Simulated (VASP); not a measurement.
# Hf6TaO16 (a cell with a defect) in VASP: notebook, part 2 of 3

VASP 6.6.1. Earlier steps stand in the parts before.

## 4. Single point, LDA

The input, INCAR:

```
SYSTEM = Hf6TaO16
PREC = Accurate
ENCUT = 520
EDIFF = 1E-6
ISMEAR = -1
SIGMA = 0.01
LREAL = .FALSE.
LASPH = .TRUE.
NELM = 120
ALGO = Normal
ISIF = 2
LWAVE = .FALSE.
LCHARG = .FALSE.
NBANDS = 100
NELECT = 168.0
GGA_COMPAT = .FALSE.
```

The input, KPOINTS:

```
Automatic mesh
0
Gamma
  1 1 1
  0.25 0.25 0.25
```

The input, POSCAR:

```
Hf6TaO16
1.0
    0.0000000000      5.0697034780      5.1017273329
    5.2943205230      0.0000000000      5.1017273329
    5.2943205230      5.0697034780      0.0000000000
Hf Ta O
6 1 16
Direct
    0.2415239569      0.0217925370      0.0114259175
    0.7851471928      0.9692739453      0.4900322652
    0.2242147263      0.0224766378      0.4956312573
    0.7107344183      0.5381638070      0.0114281406
    0.2372967228      0.4895400398      0.4776122894
    0.7538159104      1.0174200293      0.9595872268
    0.2752645527      0.4695278748      1.0001563874
    0.0281770480      0.3256666853      0.0783875802
    0.5392980724      0.8814953618      0.5129903384
    0.3424948758      0.3823676048      0.7491736524
    0.9072503081      0.9919831426      0.1466936628
    0.1531913507      0.3713263700      0.3288070307
    0.5805222704      0.9054045156      0.8338139074
    0.3390299763      0.6583071756      0.1121987708
    0.8674940593      0.1079602492      0.6214043727
    0.1508541631      0.8477864356      0.3915323863
    0.6013503267      0.3707663291      0.9224755420
    0.4089373414      0.0835522472      0.1408184148
    0.9104748714      0.5988902258      0.6809361450
    0.1761251569      0.1640051585      0.7136287076
    0.7351808768      0.6992251568      0.1456431366
    0.1422974132      0.7661014249      0.8263594917
    0.5805261356      0.3035406528      0.3605555802
```

Potentials or basis: VASP PAW LDA potentials, release 64 (Hf_pv, Ta_pv, O).

The run is started by

```
$ cat potpaw_LDA.64/Hf_pv/POTCAR potpaw_LDA.64/Ta_pv/POTCAR potpaw_LDA.64/O/POTCAR > POTCAR
$ mpirun -np 1 vasp_std > vasp.out
```

OUTCAR:

```text
SYSTEM = Hf6TaO16
   PREC = Accurate
   ENCUT = 520
   EDIFF = 1E-6
   ISMEAR = -1
   LREAL = .FALSE.
   LASPH = .TRUE.
   NELM = 120
   ISIF = 2
   NELECT = 168.0

 ion  position               nearest neighbor table
   1  0.242  0.022  0.011-  20 2.05  13 2.09   8 2.15  18 2.16  11 2.19  14 2.19  16 2.27  10 2.55
                             7 3.37   2 3.44   3 3.49   4 3.50   6 3.50   5 3.62   5 3.63   6 3.72
   2  0.785  0.969  0.490-   9 2.07  23 2.12  15 2.12  13 2.14  11 2.16  16 2.18  19 2.24   3 3.39
                             5 3.43   1 3.44   4 3.47   6 3.53   4 3.80   6 3.83   3 3.84
   3  0.224  0.022  0.496-   9 2.01  12 2.10  15 2.13  16 2.14  20 2.14  22 2.17  18 2.18   2 3.39
                             7 3.41   5 3.41   6 3.43   1 3.49   2 3.84   1 3.84
   4  0.711  0.538  0.011-  21 2.00  19 2.06   8 2.16  17 2.20  14 2.21  13 2.21  23 2.25   7 3.45
                             5 3.46   2 3.47   1 3.50   6 3.50   2 3.80   1 3.84
   5  0.237  0.490  0.478-  19 2.09  10 2.10  12 2.11  23 2.13  16 2.18  14 2.19  20 2.21   3 3.41
                             2 3.43   7 3.45   4 3.46   1 3.62   1 3.63
   6  0.754  0.017  0.960-  15 2.02  11 2.03  21 2.04  18 2.10  17 2.19  13 2.45  22 2.51   7 3.43
                             3 3.43   4 3.50   1 3.50   2 3.53   1 3.72   2 3.83
   7  0.275  0.470  0.000-  22 1.88  17 1.95  12 1.96  10 2.02   8 2.20  14 2.23  18 2.30   1 3.37
                             3 3.41   6 3.43   5 3.45   4 3.45
   8  0.028  0.326  0.078-   1 2.15   4 2.16   7 2.20
   9  0.539  0.881  0.513-   3 2.01   2 2.07
  10  0.342  0.382  0.749-   7 2.02   5 2.10   1 2.55
  11  0.907  0.992  0.147-   6 2.03   2 2.16   1 2.19
  12  0.153  0.371  0.329-   7 1.96   3 2.10   5 2.11
  13  0.581  0.905  0.834-   1 2.09   2 2.14   4 2.21   6 2.45
  14  0.339  0.658  0.112-   5 2.19   1 2.19   4 2.21   7 2.23
  15  0.867  0.108  0.621-   6 2.02   2 2.12   3 2.13
  16  0.151  0.848  0.392-   3 2.14   2 2.18   5 2.18   1 2.27
  17  0.601  0.371  0.922-   7 1.95   6 2.19   4 2.20
  18  0.409  0.084  0.141-   6 2.10   1 2.16   3 2.18   7 2.30
  19  0.910  0.599  0.681-   4 2.06   5 2.09   2 2.24
  20  0.176  0.164  0.714-   1 2.05   3 2.14   5 2.21
  21  0.735  0.699  0.146-   4 2.00   6 2.04
  22  0.142  0.766  0.826-   7 1.88   3 2.17   6 2.51
  23  0.581  0.304  0.361-   2 2.12   5 2.13   4 2.25

  LATTYP: Found a face centered orthorhombic cell.
 ALAT       =    10.1394069560
 B/A-ratio  =     1.0063167116
 C/A-ratio  =     1.0443057559

  Lattice vectors:

[... 184 lines left out ...]
  volume of cell :      273.87
 maximum number of plane-waves:      7389
 NGX is ok and might be reduce to    54
   NGX = 27   NGY = 27   NGZ = 27

 number of electron     168.0000001 magnetization

 Free energy of the ion-electron system (eV)
  ---------------------------------------------------
  ext. energy  EPLUGINS =         0.00000000
  ---------------------------------------------------
  free energy    TOTEN  =      -237.08081704 eV

  energy without entropy =     -237.07544219  energy(sigma->0) =     -237.07812962

 E-fermi :   2.0906     XC(G=0): -11.6067

 val. band max:        2.0661778196   @ k =   0.2500   0.2500   0.2500
 cond. band min:       2.1079153170   @ k =  -0.2500   0.0000   0.0000
 fundamental gap:      0.0417374974
 Fermi energy:         2.0905614684

 k-point     1 :       0.2500    0.2500    0.2500
  band No.  band energies     occupation
      1     -31.9522      2.00000
      2     -31.8965      2.00000
      3     -31.8352      2.00000
      4     -27.3012      2.00000
      5     -27.2420      2.00000
      6     -27.2157      2.00000
[... 385 lines left out ...]
     95       7.8092      0.00000
     96       7.9388      0.00000
 [bands above 96 left out]

------------------------ aborting loop because EDIFF is reached ----------------------------------------

  FORCE on cell =-STRESS in cart. coord.  units (eV):
  Direction    XX          YY          ZZ          XY          YZ          ZX
  --------------------------------------------------------------------------------------
  -------------------------------------------------------------------------------------
  Total      -12.0017097    -14.5373680     -9.5561770     -1.2559704      1.9245299     -0.1430569
  in kB      -70.2123762    -85.0464791    -55.9055261     -7.3476755     11.2588807     -0.8369112
  external PRESSURE =     -70.3881272 kB  Pullay stress =       0.0000000 kB

 VOLUME and BASIS-vectors are now :
 -----------------------------------------------------------------------------
  energy-cutoff  :      520.00
  volume of cell :      273.87
      direct lattice vectors                 reciprocal lattice vectors
     0.000000000  5.069703478  5.101727333    -0.094440825  0.098625098  0.098006022
     5.294320523  0.000000000  5.101727333     0.094440825 -0.098625098  0.098006022
     5.294320523  5.069703478  0.000000000     0.094440825  0.098625098 -0.098006022

 POSITION                                       TOTAL-FORCE (eV/Angst)
 -----------------------------------------------------------------------------------
      0.17587      1.28238      1.34337         0.265211     -0.133691      0.037024
      7.72603      6.46478      8.95058        -0.010777     -0.021254      0.055034
      2.74303      3.64941      1.25855         0.119119     -0.001027      0.085065
      2.90972      3.66115      6.37154        -0.166248     -0.022536     -0.092563
      5.12041      3.62438      3.70812        -0.167900      0.172458     -0.413907
      5.17259      8.68645      3.93464        -0.016156      0.167651      0.161414
[... 15 lines left out ...]
      8.43100      4.91080      4.63440         0.155515     -0.130797      0.110161
      3.51594      4.77101      4.51027        -0.081608     -0.086666      0.101682
 -----------------------------------------------------------------------------------
    total drift:                               -0.000100     -0.000135      0.000024

  FREE ENERGIE OF THE ION-ELECTRON SYSTEM (eV)
  ---------------------------------------------------
  free  energy   TOTEN  =      -237.0808170442 eV

  energy  without entropy=     -237.0754421899  energy(sigma->0) =     -237.07812962
```

OSZICAR:

```text
N       E                     dE             d eps       ncg     rms          rms(c)
DAV:   1     0.122775052946E+04    0.12278E+04   -0.96153E+04   800   0.168E+03
DAV:   2    -0.182118842086E+03   -0.14099E+04   -0.13732E+04   984   0.442E+02
DAV:   3    -0.274052485444E+03   -0.91934E+02   -0.91040E+02   896   0.106E+02
[... 17 lines left out ...]
DAV:  21    -0.237080841137E+03    0.14659E-03   -0.16631E-03  1024   0.636E-02    0.818E-02
DAV:  22    -0.237080842073E+03   -0.93568E-06   -0.97123E-05   936   0.321E-02    0.864E-02
DAV:  23    -0.237080821533E+03    0.20540E-04   -0.87848E-05  1000   0.170E-02    0.374E-02
DAV:  24    -0.237080817473E+03    0.40604E-05   -0.22317E-05   792   0.902E-03    0.136E-02
DAV:  25    -0.237080817044E+03    0.42839E-06   -0.72398E-06   464   0.560E-03
   1 F= -.23708082E+03 E0= -.23707813E+03  d E =-.537485E-02
```

stdout:

```text
POSCAR found type information on POSCAR HfTaO
 POSCAR found :  3 types and      23 ions
 scaLAPACK will be used
 -----------------------------------------------------------------------------
|                                                                             |
|                                                                             |
|     You have a (more or less) 'large supercell' and for larger cells it     |
|     might be more efficient to use real-space projection operators.         |
|     Therefore, try LREAL= Auto in the INCAR file.                           |
|     Mind: For very accurate calculation, you might also keep the            |
|     reciprocal projection scheme (i.e. LREAL=.FALSE.).                      |
|                                                                             |
 -----------------------------------------------------------------------------

 LDA part: xc-table for (Slater(with rela. corr.)+CA(PZ))
 , standard interpolation
 POSCAR, INCAR and KPOINTS ok, starting setup
 FFT: planning ... GRIDC
 FFT: planning ... GRID_SOFT
 FFT: planning ... GRID
 WAVECAR not read
 entering main loop
 the old and the new charge density differ
 old charge density:   167.00000 new  168.00000
    0.140E+02
```

It took 5.3 min on 1 thread of Intel Xeon (Emerald Rapids), shared host; peak memory 0.37 GiB.

What came out:

```yaml
Free_energy: -237.0808 eV
Largest_force: 0.732 eV/Å
```

Forces in eV/Å, atoms in the order of the input:
```
Hf   0.265 -0.134  0.037
Hf  -0.011 -0.021  0.055
Hf   0.119 -0.001  0.085
Hf  -0.166 -0.023 -0.093
Hf  -0.168  0.172 -0.414
Hf  -0.016  0.168  0.161
Ta  -0.404  0.145 -0.135
O   -0.181 -0.222  0.147
O    0.439 -0.152  0.262
O    0.113 -0.162 -0.218
O   -0.022 -0.036 -0.032
O   -0.120  0.474  0.115
O   -0.164  0.138 -0.093
O    0.070  0.034  0.173
O   -0.172  0.361 -0.432
O    0.098 -0.123 -0.014
O    0.233  0.282 -0.278
O   -0.098 -0.210 -0.015
O    0.306 -0.087  0.289
O   -0.103  0.275 -0.114
O   -0.093 -0.661  0.300
O    0.156 -0.131  0.110
O   -0.082 -0.087  0.102
```

Caveat: the cell carries a net charge on a neutralising background, which shifts energy and pressure; the cell is charged against a uniform background, so pressure and absolute levels hang on convention; spin-orbit coupling is left out, which moves the levels of the heavy elements.

## 5. Single point, PBE, collinear spin

The input, INCAR:

```
PREC = Accurate ; ENCUT = 520
EDIFF = 1E-6 ; ISMEAR = -1
SIGMA = 0.01 ; LREAL = False
LASPH = True ; NELM = 200
ALGO = Normal ; ISIF = 2
LWAVE = False ; LCHARG = False
ISPIN = 2 ; MAGMOM = 0 -0.01 -0.01 -0.01 -0.01 -0.01 -0.01 0.46 0.57 0.46 0.05 0.03 0.2 0.01 0.02 0.03 0.03 0.2 0.09 0.14 0.67 0.05 0.15
LORBIT = 11 ; NUPDOWN = 3.0
LMAXMIX = 4 ; GGA = PE
NBANDS = 104 ; GGA_COMPAT = False
```

The input, KPOINTS:

```
regular mesh
0
Gamma
  1 1 1
```

The input, POSCAR:

```
Hf6TaO16
1.0
    0.0000000000      5.0697034780      5.1017273329
    5.2943205230      0.0000000000      5.1017273329
    5.2943205230      5.0697034780      0.0000000000
Hf Ta O
6 1 16
Direct
    0.2442034198      0.0179459939      0.0099136301
    0.7839718381      0.9767221385      0.4870825265
    0.2211576149      0.0192277097      0.4965975791
    0.7064669652      0.5408675876      0.0001221564
    0.2370630969      0.4861863178      0.4737452216
    0.7652064528      1.0159357697      0.9522762704
    0.2751072228      0.4732779507      0.9979750257
    0.0357636285      0.3339333761      0.0684080709
    0.5349695484      0.8713388177      0.5320124729
    0.3406611981      0.3687483500      0.7588015701
    0.9061184331      0.9948567703      0.1473520685
    0.1593751149      0.3655502064      0.3240203423
    0.5865206406      0.8982067866      0.8353463289
    0.3390171661      0.6580744920      0.1075213025
    0.8685611695      0.1142131764      0.6137685449
    0.1486294197      0.8466631271      0.3915680470
    0.6010771663      0.3671594919      0.9222730633
    0.4226635712      0.0611386400      0.1475817057
    0.9177020971      0.5918847236      0.6816911066
    0.1788087014      0.1572478438      0.7121849624
    0.7295223891      0.6955542421      0.1609349127
    0.1234167618      0.7679975794      0.8376269963
    0.5834359122      0.3083320967      0.3590510891
```

Potentials or basis: VASP PAW PBE potentials, release 64 (Hf_pv, Ta_pv, O).

The run is started by

```
$ cat potpaw_PBE.64/Hf_pv/POTCAR potpaw_PBE.64/Ta_pv/POTCAR potpaw_PBE.64/O/POTCAR > POTCAR
$ mpirun -np 1 vasp_gam > vasp.out
```

It took 5.2 min on 1 thread of Intel Xeon (Emerald Rapids), shared host; peak memory 0.55 GiB.

It converged, with:

| Property | Result |
| --- | --- |
| Free energy | -219.8741 eV |
| Pressure | -0.2 GPa |
| Largest force | 0.472 eV/Å |
| Net moment | 3.00 μB per cell |
| Site moments | Hf -0.01, -0.03, -0.02 (each value once); Ta -0.03; O +0.38, +0.48, +0.39, +0.05, +0.02, +0.16, +0.01, +0.03, +0.17, +0.07, +0.12, +0.56, +0.13 (each value once) μB |
| Valence electrons inside the program's atomic spheres | Hf 8.32, 8.34, 8.46, 8.33, 8.35 (each value once); Ta 8.83; O 4.98, 4.95, 4.97, 5.08, 5.13, 5.10, 5.11, 5.09, 5.06, 5.07, 4.91, 5.04 (each value once) |

Forces on the atoms (eV/Å):
```
Hf   0.019 -0.135  0.252
Hf  -0.133  0.049  0.265
Hf  -0.006 -0.108  0.217
Hf  -0.156 -0.221 -0.095
Hf  -0.259 -0.054 -0.202
Hf   0.007  0.044  0.417
Ta  -0.225 -0.050 -0.108
O   -0.004  0.096  0.001
O    0.211 -0.001  0.123
O   -0.019 -0.240 -0.060
O    0.029 -0.039 -0.132
O    0.157  0.442  0.047
O   -0.066  0.071 -0.216
O    0.148 -0.043  0.125
O   -0.045  0.053 -0.312
O    0.063 -0.047 -0.121
O    0.023  0.400  0.046
O    0.006 -0.104 -0.138
O    0.192  0.011  0.070
O    0.019  0.224 -0.297
O   -0.032 -0.275  0.029
O    0.083 -0.152  0.091
O   -0.011  0.079 -0.002
```

Stress tensor (GPa, compression positive):
```
-1.23  0.37 -0.02
 0.37 -0.63  1.25
-0.02  1.25  1.32
```

Caveat: the k points lie up to 1.06 Å⁻¹ apart, too coarse for converged energies, forces and pressures; spin-orbit coupling is left out, which moves the levels of the heavy elements; the total moment is fixed, so each spin has its own Fermi level and the state may be an excited one.

## 6. Single point, PBE, collinear spin

The input, INCAR:

```
SYSTEM = Hf6TaO16
ALGO = Normal ; EDIFF = 1E-6
ENCUT = 520 ; GGA = PE
GGA_COMPAT = .False. ; ISIF = 2
ISMEAR = -1 ; ISPIN = 2
LASPH = .True. ; LCHARG = .False.
LMAXMIX = 4 ; LORBIT = 11
LREAL = .False. ; LWAVE = .False.
MAGMOM = 0 -0.01 -0.01 -0.01 0 -0.01 0 0.09 0.53 0.02 0.05 0.02 0.18 0.01 0.01 0.02 0.02 0.17 0.09 0.18 0.66 0.03 0.03 ; NBANDS = 104
NELECT = 168.0 ; NELM = 200
NUPDOWN = 2.0 ; PREC = Accurate
SIGMA = 0.01
```

The input, KPOINTS:

```
k-points
0
Gamma
  1 1 1
  0 0 0
```

The input, POSCAR:

```
Hf6TaO16
1.0
    0.0000000000      5.0697034780      5.1017273329
    5.2943205230      0.0000000000      5.1017273329
    5.2943205230      5.0697034780      0.0000000000
Hf Ta O
6 1 16
Direct
    0.2428450535      0.0139233788      0.0150246976
    0.7817199220      0.9785133553      0.4876186172
    0.2184120425      0.0265512610      0.4932145413
    0.7150578153      0.5300144008      0.0063379070
    0.2464483161      0.4875060229      0.4755117792
    0.7616892365      1.0136234898      0.9540109934
    0.2753986580      0.4699793002      0.9867625165
    0.0271346688      0.3240382453      0.0844556817
    0.5286819625      0.8729144879      0.5370025165
    0.3582508513      0.3961127139      0.7336200708
    0.9092210117      0.9842881894      0.1500487378
    0.1690899444      0.3654105512      0.3203077120
    0.5932175137      0.8985191158      0.8370021449
    0.3451342425      0.6603724425      0.1089206635
    0.8675032374      0.1192396640      0.6143579436
    0.1460679012      0.8464463129      0.3976744080
    0.6022749684      0.3607956637      0.9316570933
    0.4182002987      0.0631831787      0.1445961990
    0.9156682309      0.5850126498      0.6796217021
    0.1860675666      0.1570493465      0.7129192506
    0.7182362815      0.6929231704      0.1727603882
    0.1113953760      0.7707916194      0.8462471386
    0.5844252956      0.2965133712      0.3517754453
```

Potentials or basis: VASP PAW PBE potentials, release 64 (Hf_pv, Ta_pv, O).

The run is started by

```
$ cat potpaw_PBE.64/Hf_pv/POTCAR potpaw_PBE.64/Ta_pv/POTCAR potpaw_PBE.64/O/POTCAR > POTCAR
$ mpirun -np 1 vasp_gam > vasp.out
```

It took 2.1 min on 1 thread of Intel Xeon 8481C, shared host; peak memory 0.53 GiB.

The run converged. Its results:

* Free energy: -217.3557 eV
* Largest force: 0.515 eV/Å
* Net moment: 2.00 μB per cell
* Site moments: Hf +0.00, -0.02, -0.03, -0.01 (each value once); Ta -0.01; O +0.08, +0.45, +0.01, +0.04, +0.02, +0.15, +0.14, +0.55, +0.03 (each value once) μB
* Valence electrons inside the program's atomic spheres: Hf 8.37, 8.38, 8.49, 8.36, 8.40 (each value once); Ta 8.83; O 5.04, 4.96, 5.07, 5.09, 5.12, 5.08, 5.10, 5.11, 5.06, 4.92 (each value once)

Forces on the atoms (eV/Å):
```
Hf   0.137 -0.197  0.202
Hf  -0.069 -0.005  0.358
Hf   0.061 -0.177  0.184
Hf  -0.162 -0.055 -0.040
Hf  -0.173 -0.014 -0.052
Hf   0.001  0.109  0.448
Ta  -0.087 -0.139  0.017
O   -0.005  0.062 -0.100
O    0.205 -0.016  0.130
O   -0.086 -0.266 -0.228
O   -0.040 -0.022 -0.128
O    0.079  0.509  0.022
O   -0.058  0.130 -0.219
O    0.099 -0.109  0.087
O   -0.110  0.063 -0.279
O    0.044  0.004 -0.099
O    0.057  0.448 -0.036
O   -0.029 -0.087 -0.161
O    0.160 -0.006  0.063
O   -0.035  0.283 -0.325
O   -0.048 -0.299  0.040
O    0.093 -0.166  0.092
O   -0.034 -0.048  0.025
```

Caveat: the k points lie up to 1.06 Å⁻¹ apart, too coarse for converged energies, forces and pressures; the cell carries a net charge on a neutralising background, which shifts energy and pressure; the cell is charged against a uniform background, so pressure and absolute levels hang on convention; spin-orbit coupling is left out, which moves the levels of the heavy elements; the total moment is fixed, so each spin has its own Fermi level and the state may be an excited one.

[end of part 2 of 3]
